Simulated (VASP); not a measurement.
# BaAs2Pd2: how cutoff and mesh change the relaxed cell, part 2 of 2

How far does the relaxed cell of BaAs2Pd2 depend on cutoff and k mesh? The starting structure is a computed structure from the Materials Project. The first relaxation on each setting starts from this cell expanded by 3 % in volume.

VASP 6.6.1.

Results so far: reference 21.17 Å³ an atom; a cutoff of 250 eV 20.90 Å³ an atom; a 4×4×3 mesh 20.98 Å³ an atom.

### 5. Relaxation with a cutoff of 600 eV

Level of this step: PBEsol; plane waves and PAW (Ba_sv, Pd, As) (VASP).

Against step 2 the input has ENCUT = 600. This run starts from the cell of an earlier relaxation, which isn't shown; the restart sets up the plane waves anew.

INCAR reads:

```
SYSTEM = BaAs2Pd2
PREC = Accurate
ENCUT = 600
EDIFF = 1E-06
NELM = 100
ISMEAR = 1
SIGMA = 0.15
LREAL = .FALSE.
ALGO = Normal
GGA = PS
NBANDS = 26
LASPH = .TRUE.
LORBIT = 11
LWAVE = .FALSE.
LCHARG = .FALSE.
KPAR = 8
IBRION = 2
NSW = 50
ISIF = 3
EDIFFG = -0.006
```

POSCAR reads:

```
BaAs2Pd2
1.0
    4.3412826894      0.0000000000      0.0000000000
    0.0000000000      4.3412826894      0.0000000000
    0.0000000000      0.0000000000      5.6139626818
Ba Pd As
1 2 2
Direct
    0.0000000000      0.0000000000      0.0000000000
    0.0000000000      0.5000000000      0.5000000000
    0.5000000000      0.0000000000      0.5000000000
    0.5000000000      0.5000000000      0.2591462644
    0.5000000000      0.5000000000      0.7408537356
```

KPOINTS reads:

```
Automatic mesh
0
Gamma
8 8 6
0 0 0
```

Potentials, in the order of the species: Ba_sv, Pd and As (PBE family, release 64).

Run with:

```console
> mpirun -np 8 vasp_std
```

The log of the run:

```text
[... set-up lines as in an earlier step ...]
 entering main loop
       N       E                     dE             d eps       ncg     rms          rms(c)
DAV:   1     0.252044079352E+03    0.25204E+03   -0.20394E+04  3120   0.158E+03
DAV:   2    -0.129825135346E+02   -0.26503E+03   -0.25702E+03  3588   0.293E+02
DAV:   3    -0.285729324575E+02   -0.15590E+02   -0.15399E+02  4092   0.659E+01
DAV:   4    -0.288951546580E+02   -0.32222E+00   -0.32137E+00  4264   0.897E+00
[...]
DAV:  12    -0.281018707069E+02    0.15436E-04   -0.71881E-05  3748   0.644E-02    0.128E-02
DAV:  13    -0.281018721748E+02   -0.14679E-05   -0.79180E-06  3626   0.149E-02    0.675E-03
DAV:  14    -0.281018713041E+02    0.87065E-06   -0.14625E-06  2718   0.624E-03
   1 F= -.28101871E+02 E0= -.28104419E+02  d E =-.281019E+02
[...]
reached required accuracy - stopping structural energy minimisation
```

Wall time 14 s (8 MPI ranks of Intel Xeon 6975P-C (Granite Rapids), shared host); peak memory 3.3 GiB.

From OUTCAR (step 5):

```text
  Total       -0.0007349     -0.0007349      0.0050877      0.0000000     -0.0000000     -0.0000000
  in kB       -0.0111278     -0.0111278      0.0770413      0.0000000     -0.0000000     -0.0000000
  external PRESSURE =       0.0182619 kB  Pullay stress =       0.0000000 kB

 POSITION                                       TOTAL-FORCE (eV/Angst)
 -----------------------------------------------------------------------------------
      0.00000      0.00000      0.00000        -0.000000      0.000000      0.000000
      0.00000      2.17064      2.80698        -0.000000      0.000000      0.000000
      2.17064      0.00000      2.80698        -0.000000      0.000000      0.000000
      2.17064      2.17064      1.45484        -0.000000      0.000000      0.004379
      2.17064      2.17064      4.15913         0.000000     -0.000000     -0.004379
 -----------------------------------------------------------------------------------
    total drift:                                0.000000      0.000000      0.000000

  FREE ENERGIE OF THE ION-ELECTRON SYSTEM (eV)
  ---------------------------------------------------
  free  energy   TOTEN  =       -28.1018713041 eV

  energy  without entropy=      -28.1095156428  energy(sigma->0) =      -28.10441942

[... 2 parts as in an earlier step ...]

[... 2 further parts left out ...]
[key lines of the parts left out:]
E-fermi :   5.9636
```

With a cutoff of 600 eV the cell ends at 21.161 Å³ an atom, -0.02 % from the reference.

### 6. Relaxation with a 10×10×8 mesh

Against step 2 the input has a 10×10×8 mesh. This run starts from the cell of an earlier relaxation, which isn't shown; the restart sets up the plane waves anew.

INCAR, as its differences from that of step 5:

```diff
@@ -2,3 +2,3 @@
 PREC = Accurate
-ENCUT = 600
+ENCUT = 450
 EDIFF = 1E-06
```

POSCAR reads:

```
BaAs2Pd2
1.0
    4.3405460556      0.0000000000      0.0000000000
    0.0000000000      4.3405460556      0.0000000000
    0.0000000000      0.0000000000      5.6259801491
Ba Pd As
1 2 2
Direct
    0.0000000000      0.0000000000      0.0000000000
    0.0000000000      0.5000000000      0.5000000000
    0.5000000000      0.0000000000      0.5000000000
    0.5000000000      0.5000000000      0.2601672750
    0.5000000000      0.5000000000      0.7398327250
```

KPOINTS reads:

```
Automatic mesh
0
Gamma
10 10 8
0 0 0
```

Run with:

```console
> mpirun -np 8 vasp_std
```

The log of the run:

```text
[... set-up lines as in an earlier step ...]
 entering main loop
       N       E                     dE             d eps       ncg     rms          rms(c)
DAV:   1     0.212280192654E+03    0.21228E+03   -0.17195E+04  5460   0.125E+03
DAV:   2    -0.166482573772E+02   -0.22893E+03   -0.22225E+03  6416   0.259E+02
DAV:   3    -0.286640273842E+02   -0.12016E+02   -0.11853E+02  7080   0.573E+01
DAV:   4    -0.289019780116E+02   -0.23795E+00   -0.23738E+00  7474   0.769E+00
[...]
DAV:  12    -0.281041166418E+02    0.11972E-04   -0.58594E-05  6710   0.580E-02    0.146E-02
DAV:  13    -0.281041177405E+02   -0.10987E-05   -0.88406E-06  6358   0.136E-02    0.616E-03
DAV:  14    -0.281041170240E+02    0.71646E-06   -0.11984E-06  4322   0.545E-03
   1 F= -.28104117E+02 E0= -.28105272E+02  d E =-.281041E+02
[...]
reached required accuracy - stopping structural energy minimisation
```

The job ended after 16 s (8 MPI ranks; peak memory 3 GiB; 2.1 min of CPU time).

From OUTCAR (step 6):

```text
  Total        0.0073484      0.0073484     -0.0269494      0.0000000      0.0000000      0.0000000
  in kB        0.1110752      0.1110752     -0.4073548      0.0000000      0.0000000      0.0000000
  external PRESSURE =      -0.0617348 kB  Pullay stress =       0.0000000 kB

 POSITION                                       TOTAL-FORCE (eV/Angst)
 -----------------------------------------------------------------------------------
      0.00000      0.00000      0.00000         0.000000      0.000000      0.000000
      0.00000      2.17027      2.81299         0.000000      0.000000      0.000000
      2.17027      0.00000      2.81299         0.000000      0.000000      0.000000
      2.17027      2.17027      1.46370        -0.000000     -0.000000     -0.001910
      2.17027      2.17027      4.16228         0.000000     -0.000000      0.001910
 -----------------------------------------------------------------------------------
    total drift:                                0.000000     -0.000000     -0.000000

  FREE ENERGIE OF THE ION-ELECTRON SYSTEM (eV)
  ---------------------------------------------------
  free  energy   TOTEN  =       -28.1041170240 eV

  energy  without entropy=      -28.1075828500  energy(sigma->0) =      -28.10527230

[... 1 part as in an earlier step ...]

[... 3 further parts left out ...]
[key lines of the parts left out:]
E-fermi :   5.9039
```

With a 10×10×8 mesh the cell ends at 21.199 Å³ an atom, +0.16 % from the reference.

### 7. All runs side by side

```tsv
run	volume (Å³/atom)	change (%)	pressure left (GPa)	core minutes
reference	21.165	-	0.01	9.97
a cutoff of 250 eV	20.903	-1.24	-0.01	7.6
a 4×4×3 mesh	20.979	-0.88	0.0	4.29
a cutoff of 600 eV	21.161	-0.02	0.0	15.1
a 10×10×8 mesh	21.199	0.16	-0.01	16.8
```

Core minutes are wall time times ranks, summed over the relaxations behind a row (those for a bulk modulus apart), on shared hosts.

### 8. Outcome

```yaml
volume_of_the_reference: 21.17 Å³/atom
volume_against_the_reference_a_cutoff_of_250_ev: -1.24 %
volume_against_the_reference_a_4x4x3_mesh: -0.88 %
volume_against_the_reference_a_cutoff_of_600_ev: -0.02 %
volume_against_the_reference_a_10x10x8_mesh: +0.16 %
```

The volume moves most with a cutoff of 250 eV: -1.24 % against the reference (450 eV, 8×8×6 mesh). On finer settings it changes by -0.02 % with a cutoff of 600 eV and +0.16 % with a 10×10×8 mesh. The axes move most with a 4×4×3 mesh: a by +1.0 % and c by -2.8 %, which partly cancels in the volume. A cell that shrinks at the lower cutoff is the usual mark of Pulay stress, the error that a plane-wave basis makes when it is kept while the volume changes. Further runs on this material are not shown.

[Lines on the potential files, build, host, timing and source positions are cut from VASP's logs without a mark.]

[Logs are printed without paths, hosts, clocks, repeated set-up lines and the standing remarks that a program may print on its own settings, such as how far it seeks lower states.]

[Hosts, paths, dates, database ids (printed as entryN), source tags and the programs' standing remarks are cut or masked in the printed files.]
